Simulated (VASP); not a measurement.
# Ba3Sm (I4/mmm) in VASP: a series of runs

Runs on Ba3Sm. Level: PBEsol. Tasks: single point.

Everything below comes from runs of VASP 6.6.1. Logs are shortened: lines on timing, memory, paths and dates and some standing lists are left out, and cuts for length are marked.

**1. The structure**

The structure is tetragonal, space group I4/mmm (No. 139). Conventional cell: a = 5.981 Å, b = 5.981 Å, c = 11.851 Å, α = 90.00°, β = 90.00°, γ = 90.00°. Sm (site symmetry 4/mmm) has 12 Ba at 4.21 to 4.23 Å as nearest neighbours. Ba (site symmetry 4/mmm) is surrounded by 8 Ba at 4.21 Å and 4 Sm at 4.23 Å. Ba (site symmetry -4m2) has 4 Sm at 4.21 Å and 8 Ba at 4.21 to 4.23 Å as nearest neighbours.

The cell comes from a database or a generator and needn't be the stable form of this composition.

**2. Single point, PBEsol, collinear spin, ferromagnetic start**

The input, INCAR:

```
SYSTEM = Ba3Sm
  PREC = Accurate
  ENCUT = 520
  EDIFF = 1E-6
  ISMEAR = 0
  SIGMA = 0.1
  LREAL = .FALSE.
  LASPH = .TRUE.
  NELM = 100
  ALGO = Normal
  ISIF = 2
  LWAVE = .FALSE.
  LCHARG = .FALSE.
  ISPIN = 2
  MAGMOM = 5 0 0 0
  LORBIT = 11
  LMAXMIX = 6
  GGA = PS
  NBANDS = 35
```

The input, KPOINTS:

```
Automatic mesh
0
G
  6 6 6
  0 0 0
```

The input, POSCAR:

```
Ba3Sm
7.2801
   -0.410796829714      0.410796829714      0.813933737174
    0.410796829714     -0.410796829714      0.813933737174
    0.410796829714      0.410796829714     -0.813933737174
Sm Ba
1 3
Direct
    0.0000000000      0.0000000000      0.0000000000
    0.5000000000      0.5000000000      0.0000000000
    0.2500000000      0.7500000000      0.5000000000
    0.7500000000      0.2500000000      0.5000000000
```

Potentials or basis: VASP PAW PBE potentials, release 64 (Sm, Ba_sv).

On the command line:

```sh
cat potpaw_PBE.64/Sm/POTCAR potpaw_PBE.64/Ba_sv/POTCAR > POTCAR
mpirun -np 1 vasp_std > vasp.out
```

OUTCAR:

```text
SYSTEM = Ba3Sm
   PREC = Accurate
   ENCUT = 520
   EDIFF = 1E-6
   ISMEAR = 0
   LREAL = .FALSE.
   LASPH = .TRUE.
   NELM = 100
   ISIF = 2
   ISPIN = 2
   LORBIT = 11
   GGA = PS

 ion  position               nearest neighbor table
   1  0.000  0.000  0.000-
   2  0.500  0.500  0.000-   3 4.21   4 4.21   3 4.21   4 4.21   3 4.21   4 4.21   3 4.21   4 4.21

   3  0.250  0.750  0.500-   2 4.21   2 4.21   2 4.21   2 4.21   4 4.23   4 4.23   4 4.23   4 4.23

   4  0.750  0.250  0.500-   2 4.21   2 4.21   2 4.21   2 4.21   3 4.23   3 4.23   3 4.23   3 4.23

  LATTYP: Found a body centered tetragonal cell.
 ALAT       =     5.9812840000
 C/A-ratio  =     1.9813535020

  Lattice vectors:

 A1 = (  -2.9906420000,   2.9906420000,   5.9255190000)
 A2 = (   2.9906420000,  -2.9906420000,   5.9255190000)
 A3 = (   2.9906420000,   2.9906420000,  -5.9255190000)

Analysis of symmetry for initial positions (statically):
=====================================================================
 Subroutine PRICEL returns:
 Original cell was already a primitive cell.

 Routine SETGRP: Setting up the symmetry group for a
 body centered tetragonal supercell.

 Subroutine GETGRP returns: Found 16 space group operations
 (whereof 16 operations were pure point group operations)
 out of a pool of 16 trial point group operations.

The static configuration has the point symmetry D_4h.

Analysis of symmetry for dynamics (positions and initial velocities):
=====================================================================
 Subroutine PRICEL returns:
 Original cell was already a primitive cell.

 Routine SETGRP: Setting up the symmetry group for a
 body centered tetragonal supercell.

 Subroutine GETGRP returns: Found 16 space group operations
 (whereof 16 operations were pure point group operations)
 out of a pool of 16 trial point group operations.

The dynamic configuration has the point symmetry D_4h.

Analysis of structural, dynamic, and magnetic symmetry:
=====================================================================
 Subroutine PRICEL returns:
 Original cell was already a primitive cell.

 Routine SETGRP: Setting up the symmetry group for a
 body centered tetragonal supercell.

 Subroutine GETGRP returns: Found 16 space group operations
 (whereof 16 operations were pure point group operations)
 out of a pool of 16 trial point group operations.

The overall configuration has the point symmetry D_4h.

 Subroutine INISYM returns: Found 16 space group operations
 (whereof 16 operations are pure point group operations),
 and found     1 'primitive' translations

----------------------------------------------------------------------------------------

                                     Primitive cell

  volume of cell :     211.9899

  direct lattice vectors                    reciprocal lattice vectors
    -2.990642000  2.990642000  5.925519000     0.000000000  0.167188182  0.084380794
     2.990642000 -2.990642000  5.925519000     0.167188182  0.000000000  0.084380794
     2.990642000  2.990642000 -5.925519000     0.167188182  0.167188182  0.000000000

  length of vectors
     7.280086165  7.280086165  7.280086165     0.187275217  0.187275217  0.236439795

  position of ions in fractional coordinates (direct lattice)
     0.000000000  0.000000000  0.000000000
     0.500000000  0.500000000  0.000000000
     0.250000000  0.750000000  0.500000000
     0.750000000  0.250000000  0.500000000

  ion indices of the primitive-cell ions
   primitive index   ion index
                 1           1
                 2           2
                 3           3
                 4           4

----------------------------------------------------------------------------------------

 KPOINTS: Automatic mesh

Automatic generation of k-mesh.
 Grid dimensions read from file:
 generate k-points for:    6    6    6

 Generating k-lattice:

  Cartesian coordinates                     Fractional coordinates (reciprocal lattice)
     0.000000000  0.027864697  0.014063466     0.166666667  0.000000000 -0.000000000
     0.027864697  0.000000000  0.014063466     0.000000000  0.166666667 -0.000000000
     0.027864697  0.027864697  0.000000000     0.000000000  0.000000000  0.166666667

  Length of vectors
     0.031212536  0.031212536  0.039406632

  Shift w.r.t. Gamma in fractional coordinates (k-lattice)
     0.000000000  0.000000000  0.000000000

 Subroutine IBZKPT returns following result:
 ===========================================

 Found     30 irreducible k-points:

 Following reciprocal coordinates:
            Coordinates               Weight
  0.000000  0.000000  0.000000      1.000000
  0.166667  0.000000 -0.000000      8.000000
  0.333333  0.000000 -0.000000      8.000000
  0.500000  0.000000  0.000000      4.000000
  0.166667  0.166667  0.000000      8.000000
  0.333333  0.166667  0.000000     16.000000
[... 16 lines left out ...]
 -0.333333 -0.333333  0.166667      8.000000
 -0.166667 -0.333333  0.166667      8.000000
 [... further k-points ...]
   k-points           NKPTS =     30   k-points in BZ     NKDIM =     30   number of bands    NBANDS=     35
   number of dos      NEDOS =    301   number of ions     NIONS =      4
   total plane-waves  NPLWV = 157464
   dimension x,y,z NGX =    54 NGY =   54 NGZ =   54
   dimension x,y,z NGXF=   108 NGYF=  108 NGZF=  108
   ions per type =               1   3
   NGX,Y,Z   is equivalent  to a cutoff of  12.33, 12.33, 12.33 a.u.
   NGXF,Y,Z  is equivalent  to a cutoff of  24.66, 24.66, 24.66 a.u.
 SYSTEM =  Ba3Sm
   PREC   = accura    normal or accurate (medium, high low for compatibility)
   ISTART =      0    job   : 0-new  1-cont  2-samecut
   ICHARG =      2    charge: 1-file 2-atom 10-const
   ISPIN  =      2    spin polarized calculation?
   LNONCOLLINEAR =      F non collinear calculations
   LSORBIT =      F    spin-orbit coupling
   LASPH  =      T    aspherical Exc in radial PAW
   ENCUT  =  520.0 eV  38.22 Ry    6.18 a.u.  13.54 13.54 13.54*2*pi/ulx,y,z
   NELM   =    100;   NELMIN=  2; NELMDL= -5     # of ELM steps
   EDIFF  = 0.1E-05   stopping-criterion for ELM
[... 8 lines left out ...]
   TEBEG  =    0.0;   TEEND  =   0.0 temperature during run
   PSTRESS=    0.0 pullay stress
   NELECT =      46.0000    total number of electrons
   NUPDOWN=      -1.0000    fix difference up-down
   EMIN   =  10.00;   EMAX   =-10.00  energy-range for DOS
   EFERMI =   0.00;   METHOD = LEGACY
   ISMEAR =     0;   SIGMA  =   0.10  broadening in eV -4-tet -1-fermi 0-gaus
   EFERMI_NEDOS =   21; number of points for ismear=-14 and -15
   IALGO  =     38    algorithm
   IMIX   =      4    mixing-type and parameters
     AMIX     =   0.40;   BMIX     =  1.00
     AMIX_MAG =   1.60;   BMIX_MAG =  1.00
  volume/ion in A,a.u.               =      53.00       357.64
  Fermi-wavevector in a.u.,A,eV,Ry     =   0.983760  1.859036 13.167489  0.967783
  Thomas-Fermi vector in A             =   2.114942
   LORBIT       =     11    0 simple, 1 ext, 2 COOP (PROOUT), +10 PAW based schemes
   GGA     = PS    functional components
   LHFCALC =     F    Hartree Fock is set to
   AEXX    =    0.0000 exact exchange contribution
   IVDW    =     0    specifies the selected vdW correction
   LEPSILON=     F    determine dielectric tensor
   LRPA    =     F    only Hartree local field effects (RPA)
 spin polarized calculation
 Gauss-broadening in eV      SIGMA  =   0.10
  energy-cutoff  :      520.00
  volume of cell :      211.99
 maximum number of plane-waves:      5735
   NGX = 27   NGY = 27   NGZ = 27

 number of electron      45.9999999 magnetization       6.7261566

 Free energy of the ion-electron system (eV)
  ---------------------------------------------------
  ext. energy  EPLUGINS =         0.00000000
  ---------------------------------------------------
  free energy    TOTEN  =       -15.62282734 eV

  energy without entropy =      -15.49748808  energy(sigma->0) =      -15.56015771

 E-fermi :   1.9648     XC(G=0):  -8.0901

 val. band max:        1.9639361625   @ k =  -0.3333   0.5000   0.3333
 cond. band min:       1.9671133285   @ k =   0.1667   0.0000  -0.0000
 fundamental gap:      0.0031771660
 Fermi energy:         1.9647809506

 spin component 1

 k-point     1 :       0.0000    0.0000    0.0000
  band No.  band energies     occupation
      1     -38.2812      1.00000
      2     -26.6241      1.00000
      3     -26.5420      1.00000
      4     -26.5298      1.00000
      5     -17.9544      1.00000
      6     -17.9544      1.00000
[... 27 lines left out ...]
     34       3.7388      0.00000
     35       3.9381      0.00000

 k-point     2 :       0.1667    0.0000   -0.0000
  band No.  band energies     occupation
      1     -38.2812      1.00000
      2     -26.6182      1.00000
      3     -26.5443      1.00000
      4     -26.5335      1.00000
      5     -17.9547      1.00000
      6     -17.9543      1.00000
[... 27 lines left out ...]
     34       3.8660      0.00000
     35       3.9076      0.00000

 k-point     3 :       0.3333    0.0000   -0.0000
  band No.  band energies     occupation
      1     -38.2812      1.00000
      2     -26.6037      1.00000
      3     -26.5505      1.00000
      4     -26.5418      1.00000
      5     -17.9553      1.00000
      6     -17.9540      1.00000
[... 27 lines left out ...]
     34       3.0789      0.00000
     35       3.9438      0.00000
[... 723 lines left out ...]
 k-point    23 :      -0.3333   -0.3333    0.1667
  band No.  band energies     occupation
      1     -38.2812      1.00000
      2     -26.5976      1.00000
      3     -26.5619      1.00000
      4     -26.5368      1.00000
      5     -17.9551      1.00000
      6     -17.9546      1.00000
[... 27 lines left out ...]
     34       3.4774      0.00000
     35       3.9793      0.00000

 k-point    24 :      -0.1667   -0.3333    0.1667
  band No.  band energies     occupation
      1     -38.2812      1.00000
      2     -26.6084      1.00000
      3     -26.5543      1.00000
      4     -26.5335      1.00000
      5     -17.9548      1.00000
      6     -17.9544      1.00000
[... 27 lines left out ...]
     34       3.4907      0.00000
     35       3.9768      0.00000

 [... further k-points ...]

 spin component 2

 k-point     1 :       0.0000    0.0000    0.0000
  band No.  band energies     occupation
      1     -35.5975      1.00000
      2     -26.5993      1.00000
      3     -26.5182      1.00000
      4     -26.5060      1.00000
      5     -15.9578      1.00000
      6     -15.9547      1.00000
[... 27 lines left out ...]
     34       5.8046      0.00000
     35       5.8400      0.00000

 k-point     2 :       0.1667    0.0000   -0.0000
  band No.  band energies     occupation
      1     -35.5975      1.00000
      2     -26.5935      1.00000
      3     -26.5204      1.00000
      4     -26.5097      1.00000
      5     -15.9574      1.00000
      6     -15.9551      1.00000
[... 27 lines left out ...]
     34       5.7372      0.00000
     35       5.8216      0.00000

 k-point     3 :       0.3333    0.0000   -0.0000
  band No.  band energies     occupation
      1     -35.5975      1.00000
      2     -26.5792      1.00000
      3     -26.5266      1.00000
      4     -26.5179      1.00000
      5     -15.9571      1.00000
      6     -15.9554      1.00000
[... 27 lines left out ...]
     34       5.6334      0.00000
     35       5.8738      0.00000
[... 723 lines left out ...]
 k-point    23 :      -0.3333   -0.3333    0.1667
  band No.  band energies     occupation
      1     -35.5975      1.00000
      2     -26.5731      1.00000
      3     -26.5378      1.00000
      4     -26.5130      1.00000
      5     -15.9562      1.00000
      6     -15.9555      1.00000
[... 27 lines left out ...]
     34       5.7741      0.00000
     35       5.7968      0.00000

 k-point    24 :      -0.1667   -0.3333    0.1667
  band No.  band energies     occupation
      1     -35.5975      1.00000
      2     -26.5838      1.00000
      3     -26.5304      1.00000
      4     -26.5097      1.00000
      5     -15.9561      1.00000
      6     -15.9550      1.00000
[... 27 lines left out ...]
     34       5.7225      0.00000
     35       5.8319      0.00000

 [... further k-points ...]

------------------------ aborting loop because EDIFF is reached ----------------------------------------

  FORCE on cell =-STRESS in cart. coord.  units (eV):
  Direction    XX          YY          ZZ          XY          YZ          ZX
  --------------------------------------------------------------------------------------
  -------------------------------------------------------------------------------------
  Total       -0.9460394     -0.9460394     -0.9032625      0.0000000     -0.0000000      0.0000000
  in kB       -7.1499755     -7.1499755     -6.8266768      0.0000000     -0.0000000      0.0000000
  external PRESSURE =      -7.0422092 kB  Pullay stress =       0.0000000 kB

 VOLUME and BASIS-vectors are now :
 -----------------------------------------------------------------------------
  energy-cutoff  :      520.00
  volume of cell :      211.99
      direct lattice vectors                 reciprocal lattice vectors
    -2.990642000  2.990642000  5.925519000     0.000000000  0.167188182  0.084380794
     2.990642000 -2.990642000  5.925519000     0.167188182  0.000000000  0.084380794
     2.990642000  2.990642000 -5.925519000     0.167188182  0.167188182  0.000000000

 POSITION                                       TOTAL-FORCE (eV/Angst)
 -----------------------------------------------------------------------------------
      0.00000      0.00000      0.00000         0.000000      0.000000     -0.000000
      0.00000      0.00000      5.92552         0.000000      0.000000     -0.000000
      2.99064     -0.00000      2.96276         0.000000     -0.000000      0.000000
     -0.00000      2.99064      2.96276        -0.000000      0.000000      0.000000
 -----------------------------------------------------------------------------------
    total drift:                               -0.000000      0.000000      0.000000

  FREE ENERGIE OF THE ION-ELECTRON SYSTEM (eV)
  ---------------------------------------------------
  free  energy   TOTEN  =       -15.6228273386 eV

  energy  without entropy=      -15.4974880821  energy(sigma->0) =      -15.56015771

 total charge

# of ion       s       p       d       f       tot
--------------------------------------------------
    1        2.072   5.608   0.257   5.615  13.552
    2        2.074   5.520   0.345   0.000   7.938
    3        2.073   5.521   0.345   0.000   7.939
    4        2.073   5.521   0.345   0.000   7.939
--------------------------------------------------
tot          8.292  22.169   1.291   5.615  37.367

 magnetization (x)

# of ion       s       p       d       f       tot
--------------------------------------------------
    1       -0.004  -0.080   0.108   5.612   5.637
    2        0.000   0.003   0.051   0.000   0.054
    3        0.001   0.002   0.050   0.000   0.053
    4        0.001   0.002   0.050   0.000   0.053
--------------------------------------------------
tot         -0.002  -0.072   0.258   5.612   5.796
```

It took 22 min on 1 thread of Intel Xeon 6975P-C (Granite Rapids), shared host; peak memory 0.75 GiB.

What came out:

```
Free energy                                           : -15.6228 eV
Pressure                                              : -0.7 GPa
Band gap on the k mesh                                : none (metal or under the smearing width)
Net moment                                            : 6.73 μB per cell
Site moments                                          : Sm +5.64; Ba +0.05 μB
Valence electrons inside the program's atomic spheres : Sm 13.55; Ba 7.94
```

Caveat: the magnetic or orbital state may not be the lowest; the PAW data sets were made with another functional, which shifts forces and pressure a little; spin-orbit coupling is left out, which moves the levels of the heavy elements; without U or exact exchange the f levels are misplaced, which can close gaps and shift moments and volumes.

**3. Single point, PBEsol, collinear spin, ferromagnetic start**

The input, run.py:

```python
from ase.calculators.vasp import Vasp
from ase.dft.bandgap import bandgap
from ase.spacegroup import crystal

atoms = crystal(
    ['Sm', 'Ba', 'Ba'],
    basis=[[0.0, 0.0, 0.0], [0.5, 0.5, 0.0], [0.5, 0.0, 0.25]],
    spacegroup=139,
    setting=1,
    cellpar=[5.981284, 5.981284, 11.851038, 90.0, 90.0, 90.0],
    primitive_cell=True,
)
atoms.set_initial_magnetic_moments([5.0, 0.0, 0.0, 0.0])
calc = Vasp(
    directory='calc',
    xc='pbesol',
    pp='PBE',
    setups={'base': 'minimal'},
    prec='Accurate',
    encut=520,
    ediff=1e-07,
    ismear=0,
    sigma=0.1,
    lreal=False,
    lasph=True,
    nelm=150,
    algo='Normal',
    isif=2,
    lwave=False,
    lcharg=False,
    ispin=2,
    lorbit=11,
    lmaxmix=6,
    kpts=[6, 6, 6],
    gamma=True,
)
atoms.calc = calc

print('energy (eV):', atoms.get_potential_energy())
print('free energy (eV):', atoms.get_potential_energy(force_consistent=True))
print('forces (eV/A):')
print(atoms.get_forces())
print('stress (eV/A^3, Voigt):', atoms.get_stress())
print('Fermi level (eV):', calc.get_fermi_level())
print('moment (muB):', atoms.get_magnetic_moment())
print('site moments (muB):', atoms.get_magnetic_moments())
gap, top, bottom = bandgap(calc)
print('band gap (eV):', gap, 'from (spin, k, band)', top, 'to', bottom)
```

Potentials or basis: VASP PAW PBE potentials, release 64 (Sm, Ba_sv).

On the command line:

```sh
python run.py
```

Wall time 27 min (1 thread of Intel Xeon 6975P-C (Granite Rapids), shared host); peak memory 0.74 GiB.

Results (log left out):

| Property | Result |
| --- | --- |
| Free energy | -15.6426 eV |
| Pressure | -0.1 GPa |
| Band gap on the k mesh | none (metal or under the smearing width) |
| Net moment | 6.73 μB per cell |
| Site moments | Sm +5.67; Ba +0.05 μB |
| Valence electrons inside the program's atomic spheres | Sm 13.59; Ba 7.93 |

Levels at points of the mesh, in eV from the Fermi level:
Spin up:
| k point | band 23 | band 24 | band 25 | band 26 | band 27 | band 28 | band 29 | band 30 |
| --- | --- | --- | --- | --- | --- | --- | --- | --- |
| (0.00, 0.00, 0.00) | -0.18 | -0.14 | -0.11 | -0.04 | -0.04 | -0.02 | 0.59 | 0.59 |
| (0.50, 0.00, 0.00) | -0.14 | -0.09 | -0.03 | 0.01 | 0.11 | 0.18 | 0.38 | 0.44 |
| (0.50, 0.50, 0.00) | -0.18 | -0.17 | -0.06 | -0.05 | -0.02 | 0.59 | 0.72 | 0.77 |
| (0.50, 0.50, 0.50) | -0.30 | -0.22 | -0.19 | -0.19 | -0.10 | -0.01 | -0.01 | 0.32 |
Spin down:
```
           k point  band 18  band 19  band 20  band 21  band 22  band 23
(0.00, 0.00, 0.00)    -0.90    -0.18    -0.14     0.16     0.81     0.81
(0.50, 0.00, 0.00)    -1.13     0.08     0.36     0.43     0.59     0.64
(0.50, 0.50, 0.00)    -0.82    -0.44    -0.35     0.83     0.96     1.11
(0.50, 0.50, 0.50)    -1.43    -0.96    -0.78    -0.12    -0.12     0.61
```

Caveat: the magnetic or orbital state may not be the lowest; the PAW data sets were made with another functional, which shifts forces and pressure a little; spin-orbit coupling is left out, which moves the levels of the heavy elements; without U or exact exchange the f levels are misplaced, which can close gaps and shift moments and volumes. The state reached can hang on the start; a lower one may exist.
